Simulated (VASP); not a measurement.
# K16S7 (a cell with a defect) in VASP: electric field gradients with PBE0

Aim: the electric field gradients of K16S7 (a cell with a defect) with PBE0.

Program: VASP 6.6.1. These are calculated values, not measurements. Logs are shortened: lines on timing, memory, paths and dates and some standing lists are left out, and cuts for length are marked.

## Step 1: The cell of the first run

The cell holds a defect, 23 atoms: a = 10.373 Å, b = 10.373 Å, c = 10.373 Å, α = 60.00°, β = 60.00°, γ = 60.00°.

## Step 2: Electric field gradients, PBE0, collinear spin

Contents of POSCAR:

```
K16S7
1.0
    0.0000000000      7.3348350018      7.3348350018
    7.3348350018      0.0000000000      7.3348350018
    7.3348350018      7.3348350018      0.0000000000
K S
16 7
Direct
    0.3670512352      0.3663134338      0.3653430112
    0.1230740828      0.1223402267      0.1215848358
    0.3668930371      0.3661316354      0.9001062634
    0.1229347704      0.1225513867      0.6316130503
    0.3668942193      0.9007193569      0.3657117800
    0.1231615259      0.6325337245      0.1213372582
    0.3679545139      0.8774441561      0.8764595755
    0.0989426005      0.6339029066      0.6327267128
    0.9012915927      0.3664624579      0.3654102065
    0.6330905972      0.1223770818      0.1213942062
    0.8782189322      0.3672453826      0.8766012166
    0.6343068595      0.0987914259      0.6329677266
    0.8780707050      0.8777371742      0.3661711251
    0.6342698785      0.6336540177      0.0976171261
    0.8781913361      0.8772925298      0.8766968272
    0.6345741729      0.6337142652      0.6325551599
    0.0005427849      0.0000085354     -0.0009956325
    0.0004869623      0.0000553228      0.4991302785
    0.0005519562      0.4998800735     -0.0009815562
    0.0007383748      0.5000164858      0.4987854180
    0.5004928213     -0.0003106773     -0.0007204600
    0.5006097559     -0.0000387122      0.4991083574
    0.5006864929      0.4998486633     -0.0012096574
```

Contents of INCAR.step1:

```
SYSTEM = K16S7
PREC = Accurate
ENCUT = 520
ISMEAR = 0
SIGMA = 0.01
LREAL = Auto
LASPH = .True.
NELM = 150
ALGO = Normal
ISIF = 2
LWAVE = .True.
LCHARG = .False.
ISPIN = 2
MAGMOM = 0.01 0 0.01 0 0.01 0 0 0.01 0.01 0 0 0.01 0 0.01 0 0.01 0 0 0 0 0 0 0
LORBIT = 11
NUPDOWN = 1.0
GGA = PE
EDIFF = 1E-5
NELECT = 185.0
NBANDS = 114
LUSENCCL = .False.
```

Contents of INCAR.step2:

```
SYSTEM = K16S7
PREC = Accurate
ENCUT = 520
EDIFF = 1E-8
ISMEAR = 0
SIGMA = 0.01
LREAL = Auto
LASPH = .True.
NELM = 150
ALGO = Normal
ISIF = 2
LWAVE = .False.
LCHARG = .False.
ISPIN = 2
MAGMOM = 0.01 0 0.01 0 0.01 0 0 0.01 0.01 0 0 0.01 0 0.01 0 0.01 0 0 0 0 0 0 0
LORBIT = 11
NUPDOWN = 1.0
GGA = PE
LHFCALC = .True.
AEXX = 0.25
PRECFOCK = Fast
LEFG = .True.
ISTART = 1
NELECT = 185.0
NBANDS = 114
LUSENCCL = .False.
```

Contents of KPOINTS:

```
regular mesh
0
Gamma
  1 1 1
  0 0 0
```

Potentials or basis: VASP PAW PBE potentials, release 64 (K_sv, S).

Run with:

```sh
$ cat potpaw_PBE.64/K_sv/POTCAR potpaw_PBE.64/S/POTCAR > POTCAR
$ cp INCAR.step1 INCAR
$ mpirun -np 1 vasp_std > vasp.out
$ cp INCAR.step2 INCAR
$ mpirun -np 1 vasp_std > vasp.out
```

OUTCAR:

```text
SYSTEM = K16S7
   PREC = Accurate
   ENCUT = 520
   EDIFF = 1E-8
   ISMEAR = 0
   LREAL = Auto
   LASPH = .True.
   NELM = 150
   ISIF = 2
   ISPIN = 2
   LORBIT = 11
   NUPDOWN = 1.0
   GGA = PE
   LHFCALC = .True.
   AEXX = 0.25
   PRECFOCK = Fast
   ISTART = 1
   NELECT = 185.0

 ion  position               nearest neighbor table
   1  0.367  0.366  0.365-  20 3.11  22 3.11  23 3.11  10 3.59   4 3.59   6 3.59
   2  0.123  0.122  0.122-  17 3.11  21 3.20  19 3.20  18 3.20   3 3.58   9 3.59   5 3.59  13 3.59
                            11 3.59   7 3.59
   3  0.367  0.366  0.900-  23 3.11  19 3.11  21 3.11  10 3.58   2 3.58   6 3.58
   4  0.123  0.123  0.632-  17 3.11  18 3.20  20 3.20  22 3.20   5 3.58   9 3.59   1 3.59  11 3.59
                             7 3.59  15 3.59
   5  0.367  0.901  0.366-  22 3.11  18 3.11  21 3.11   4 3.58  10 3.59   2 3.59
   6  0.123  0.633  0.121-  17 3.11  20 3.20  23 3.20  19 3.20   3 3.58   1 3.59   9 3.59  15 3.59
                             7 3.59  13 3.59
   7  0.368  0.877  0.876-  17 3.11  22 3.20  23 3.20  21 3.20  14 3.58  16 3.58  12 3.58   6 3.59
                             4 3.59   2 3.59
   8  0.099  0.634  0.633-  20 3.11  18 3.11  19 3.11  15 3.58  11 3.58  13 3.58
   9  0.901  0.366  0.365-  20 3.11  19 3.11  18 3.11   4 3.59   6 3.59   2 3.59
  10  0.633  0.122  0.121-  17 3.11  21 3.20  23 3.20  22 3.20   3 3.58   5 3.59   1 3.59  13 3.59
                            15 3.59  11 3.59
  11  0.878  0.367  0.877-  17 3.11  19 3.20  23 3.20  20 3.20   8 3.58  14 3.58  16 3.58   4 3.59
                             2 3.59  10 3.59
[... 17 lines left out ...]
  22  0.501  1.000  0.499-  16 3.11   5 3.11   1 3.11  12 3.11   7 3.20  13 3.20   4 3.20  10 3.20

  23  0.501  0.500  0.999-   3 3.11  14 3.11  16 3.11   1 3.11  10 3.20   6 3.20  11 3.20   7 3.20

  LATTYP: Found a face centered cubic cell.
 ALAT       =    14.6696700036

  Lattice vectors:

 A1 = (   0.0000000000,   7.3348350018,   7.3348350018)
 A2 = (   7.3348350018,   0.0000000000,   7.3348350018)
 A3 = (   7.3348350018,   7.3348350018,   0.0000000000)

Analysis of symmetry for initial positions (statically):
=====================================================================
 Subroutine PRICEL returns:
 Original cell was already a primitive cell.

 Routine SETGRP: Setting up the symmetry group for a
 face centered cubic supercell.

 Subroutine GETGRP returns: Found  1 space group operations
 (whereof  1 operations were pure point group operations)
 out of a pool of 48 trial point group operations.

The static configuration has the point symmetry C_1 .

Analysis of symmetry for dynamics (positions and initial velocities):
=====================================================================
 Subroutine PRICEL returns:
 Original cell was already a primitive cell.

 Routine SETGRP: Setting up the symmetry group for a
 face centered cubic supercell.

 Subroutine GETGRP returns: Found  1 space group operations
 (whereof  1 operations were pure point group operations)
 out of a pool of 48 trial point group operations.

The dynamic configuration has the point symmetry C_1 .

Analysis of structural, dynamic, and magnetic symmetry:
=====================================================================
 Subroutine PRICEL returns:
 Original cell was already a primitive cell.

 Routine SETGRP: Setting up the symmetry group for a
 face centered cubic supercell.

 Subroutine GETGRP returns: Found  1 space group operations
 (whereof  1 operations were pure point group operations)
 out of a pool of 48 trial point group operations.

The overall configuration has the point symmetry C_1 .

 Subroutine INISYM returns: Found  1 space group operations
 (whereof  1 operations are pure point group operations),
 and found     1 'primitive' translations

----------------------------------------------------------------------------------------

                                     Primitive cell

  volume of cell :     789.2254

  direct lattice vectors                    reciprocal lattice vectors
     0.000000000  7.334835002  7.334835002    -0.068167859  0.068167859  0.068167859
     7.334835002  0.000000000  7.334835002     0.068167859 -0.068167859  0.068167859
     7.334835002  7.334835002  0.000000000     0.068167859  0.068167859 -0.068167859

  length of vectors
[... 138 lines left out ...]
   LRPA    =     F    only Hartree local field effects (RPA)
 spin polarized calculation
 Gauss-broadening in eV      SIGMA  =   0.01
  energy-cutoff  :      520.00
  volume of cell :      789.23
 maximum number of plane-waves:     21187
 NGX is ok and might be reduce to    80
  NGX = 40; NGY = 40; NGZ = 40

 number of electron     184.9999999 magnetization       1.0000000

 Free energy of the ion-electron system (eV)
  ---------------------------------------------------
  ext. energy  EPLUGINS =         0.00000000
  ---------------------------------------------------
  free energy    TOTEN  =       -86.47953316 eV

  energy without entropy =      -86.47953316  energy(sigma->0) =      -86.47953316

 E-fermi :  -1.3231     XC(G=0):  -5.7406

 val. band max:        0.0821404831   @ k =   0.0000   0.0000   0.0000
 cond. band min:       1.6736873766   @ k =   0.0000   0.0000   0.0000
 fundamental gap:      1.5915468934
 Fermi energy:         0.1621302470

 spin component 1

 k-point     1 :       0.0000    0.0000    0.0000
  band No.  band energies     occupation
      1     -33.1462      1.00000
      2     -33.1343      1.00000
      3     -33.1339      1.00000
      4     -33.1337      1.00000
      5     -33.1269      1.00000
      6     -33.1264      1.00000
[... 96 lines left out ...]
    103       5.5594      0.00000
    104       5.5597      0.00000
 Fermi energy:        -1.3231452737

 spin component 2

 k-point     1 :       0.0000    0.0000    0.0000
  band No.  band energies     occupation
      1     -33.1309      1.00000
      2     -33.1187      1.00000
      3     -33.1184      1.00000
      4     -33.1181      1.00000
      5     -33.1113      1.00000
      6     -33.1108      1.00000
[... 96 lines left out ...]
    103       5.5710      0.00000
    104       5.5714      0.00000
 [bands above 104 left out]

------------------------ aborting loop because EDIFF is reached ----------------------------------------

  FORCE on cell =-STRESS in cart. coord.  units (eV):
  Direction    XX          YY          ZZ          XY          YZ          ZX
  --------------------------------------------------------------------------------------
  -------------------------------------------------------------------------------------
  Total        1.9634192      1.9534763      1.9537708     -0.0012785     -0.0007441      0.0076646
  in kB        3.9858649      3.9656801      3.9662779     -0.0025953     -0.0015106      0.0155596
  external PRESSURE =       3.9726077 kB  Pullay stress =       0.0000000 kB

 VOLUME and BASIS-vectors are now :
 -----------------------------------------------------------------------------
  energy-cutoff  :      520.00
  volume of cell :      789.23
      direct lattice vectors                 reciprocal lattice vectors
     0.000000000  7.334835002  7.334835002    -0.068167859  0.068167859  0.068167859
     7.334835002  0.000000000  7.334835002     0.068167859 -0.068167859  0.068167859
     7.334835002  7.334835002  0.000000000     0.068167859  0.068167859 -0.068167859

 POSITION                                       TOTAL-FORCE (eV/Angst)
 -----------------------------------------------------------------------------------
      5.36658      5.37199      5.37911         0.025495      0.025722      0.023621
      1.78915      1.79453      1.80007         0.001127     -0.001177     -0.001839
      9.28765      9.29323      5.37662        -0.027381     -0.024445      0.022817
      5.53167      5.53448      1.80060        -0.005447     -0.002756      0.004546
      9.28906      5.37354      9.29774        -0.029544      0.022839     -0.025034
      5.52952      1.79336      5.54290         0.001674      0.001664     -0.002543
[... 15 lines left out ...]
     10.99543      7.33277     11.00644        -0.000465     -0.001967      0.002654
     10.99227     10.99842      7.33876         0.002444      0.000433      0.000238
 -----------------------------------------------------------------------------------
    total drift:                               -0.001450      0.003537     -0.008226

  FREE ENERGIE OF THE ION-ELECTRON SYSTEM (eV)
  ---------------------------------------------------
  free  energy   TOTEN  =       -86.4795331578 eV

  energy  without entropy=      -86.4795331578  energy(sigma->0) =      -86.47953316

 Electric field gradients (V/A^2)
---------------------------------------------------------------------
 ion       V_xx      V_yy      V_zz      V_xy      V_xz      V_yz
---------------------------------------------------------------------
   1      -0.016    -0.051     0.067    17.989    17.913    17.879
   2      -0.049    -0.054     0.103    -1.783    -1.763    -1.817
   3       0.098    -0.019    -0.079    17.928   -17.973   -17.985
   4       0.084    -0.030    -0.054    -1.877     1.778     1.864
   5      -0.019    -0.009     0.028   -17.901    17.870   -18.008
   6      -0.040     0.028     0.012     1.812    -1.780     1.827
[... 15 lines left out ...]
  22       0.728    -1.448     0.720     0.013     3.602     0.035
  23       0.723     0.719    -1.442     3.602    -0.062    -0.060
---------------------------------------------------------------------

 Electric field gradients after diagonalization (V/A^2)
 (convention: |V_zz| > |V_xx| > |V_yy|)
----------------------------------------------------------------------
 ion       V_xx      V_yy      V_zz     asymmetry (V_yy - V_xx)/ V_zz
----------------------------------------------------------------------
   1     -18.023   -17.831    35.854       0.005
   2       1.852     1.724    -3.576       0.036
   3     -18.046   -17.878    35.924       0.005
   4       1.908     1.773    -3.680       0.037
   5     -18.004   -17.849    35.853       0.004
   6       1.853     1.760    -3.613       0.026
[... 15 lines left out ...]
  22      -2.878    -1.448     4.327       0.330
  23      -2.881    -1.443     4.324       0.332
----------------------------------------------------------------------

           NMR quadrupolar parameters

 Cq : quadrupolar parameter    Cq=e*Q*V_zz/h
 eta: asymmetry parameters     (V_yy - V_xx)/ V_zz
 Q  : nuclear electric quadrupole moment in mb (millibarn)
----------------------------------------------------------------------
 ion       Cq(MHz)       eta       Q (mb)
----------------------------------------------------------------------
   1       0.087       0.005       1.000
   2      -0.009       0.036       1.000
   3       0.087       0.005       1.000
   4      -0.009       0.037       1.000
   5       0.087       0.004       1.000
   6      -0.009       0.026       1.000
[... 15 lines left out ...]
  22       0.010       0.330       1.000
  23       0.010       0.332       1.000
----------------------------------------------------------------------

 total charge

# of ion       s       p       d       tot
------------------------------------------
    1        1.968   5.620   0.030   7.617
    2        1.965   5.624   0.032   7.620
    3        1.968   5.620   0.030   7.617
    4        1.965   5.624   0.032   7.620
    5        1.968   5.620   0.030   7.617
    6        1.965   5.624   0.032   7.620
[... 15 lines left out ...]
   22        1.306   2.427   0.000   3.733
   23        1.306   2.427   0.000   3.733
--------------------------------------------------
tot         40.597 106.957   0.490 148.044

 magnetization (x)

# of ion       s       p       d       tot
------------------------------------------
    1        0.004   0.002   0.001   0.007
    2        0.000  -0.000  -0.000   0.000
    3        0.004   0.002   0.001   0.007
    4        0.000  -0.000  -0.000   0.000
    5        0.004   0.002   0.001   0.007
    6        0.000  -0.000  -0.000   0.000
[... 15 lines left out ...]
   22        0.003  -0.001   0.000   0.001
   23        0.003  -0.001   0.000   0.001
--------------------------------------------------
tot          0.052   0.006   0.008   0.067
```

Wall time 7 min (1 × NVIDIA H100 80GB with 1 thread of AMD EPYC 7R13 (Zen 3), shared host); peak memory 1.9 GiB.

Results:

```
Free energy                                           : -86.4795 eV
Largest force                                         : 0.049 eV/Å
Net moment                                            : 1.00 μB per cell
Largest electric field gradient by atom               : K +35.9, -3.6, -3.7, +36.1, +35.8, +36.0 (each value once); S -0.1, +4.3, +4.4, +4.2 (each value once) V/Å²
Valence electrons inside the program's atomic spheres : K 7.62; S 3.75, 3.73 (each value once)
```

Forces on the atoms (eV/Å):
```
K    0.025  0.026  0.024
K    0.001 -0.001 -0.002
K   -0.027 -0.024  0.023
K   -0.005 -0.003  0.005
K   -0.030  0.023 -0.025
K    0.002  0.002 -0.003
K    0.002  0.000  0.000
K   -0.027  0.030  0.028
K    0.025 -0.023 -0.025
K    0.002  0.005  0.000
K    0.000 -0.001 -0.001
K    0.025 -0.029  0.025
K    0.001  0.000  0.001
K    0.029  0.028 -0.027
K    0.002 -0.001  0.000
K   -0.025 -0.027 -0.031
S   -0.002  0.000  0.000
S   -0.001 -0.001  0.001
S    0.001  0.000  0.001
S    0.002  0.000 -0.001
S    0.000 -0.001  0.003
S    0.000 -0.002  0.003
S    0.002  0.000  0.000
```

Electric field gradients, principal values (V/Å²):
| atom | least | middle | greatest (by size) |
| --- | --- | --- | --- |
| 1 K | -17.831 | -18.023 | 35.854 |
| 2 K | 1.724 | 1.852 | -3.576 |
| 3 K | -17.878 | -18.046 | 35.924 |
| 4 K | 1.773 | 1.908 | -3.680 |
| 5 K | -17.849 | -18.004 | 35.853 |
| 6 K | 1.760 | 1.853 | -3.613 |
| 7 K | 1.739 | 1.873 | -3.612 |
| 8 K | -18.006 | -18.121 | 36.127 |
| 9 K | -17.888 | -17.949 | 35.837 |
| 10 K | 1.700 | 1.857 | -3.557 |
| 11 K | 1.695 | 1.958 | -3.654 |
| 12 K | -17.901 | -18.076 | 35.977 |
| 13 K | 1.796 | 1.925 | -3.721 |
| 14 K | -17.951 | -18.126 | 36.077 |
| 15 K | 1.741 | 1.886 | -3.628 |
| 16 K | -17.995 | -18.053 | 36.049 |
| 17 S | 0.023 | 0.062 | -0.086 |
| 18 S | -1.453 | -2.843 | 4.296 |
| 19 S | -1.443 | -2.930 | 4.372 |
| 20 S | -1.459 | -2.771 | 4.230 |
| 21 S | -1.438 | -2.885 | 4.323 |
| 22 S | -1.448 | -2.878 | 4.327 |
| 23 S | -1.443 | -2.881 | 4.324 |

Caveat: the k points lie up to 0.74 Å⁻¹ apart; the cell carries a net charge on a neutralising background, which shifts energy and pressure; the cell is charged against a uniform background, so pressure and absolute levels hang on convention; without QUAD_EFG the Cq values of the log hold for a quadrupole moment of 1 mb, not for the nuclei; the PAW data sets were made with another functional, which shifts forces and pressure a little; the total moment is fixed, so each spin has its own Fermi level and the state may be an excited one.
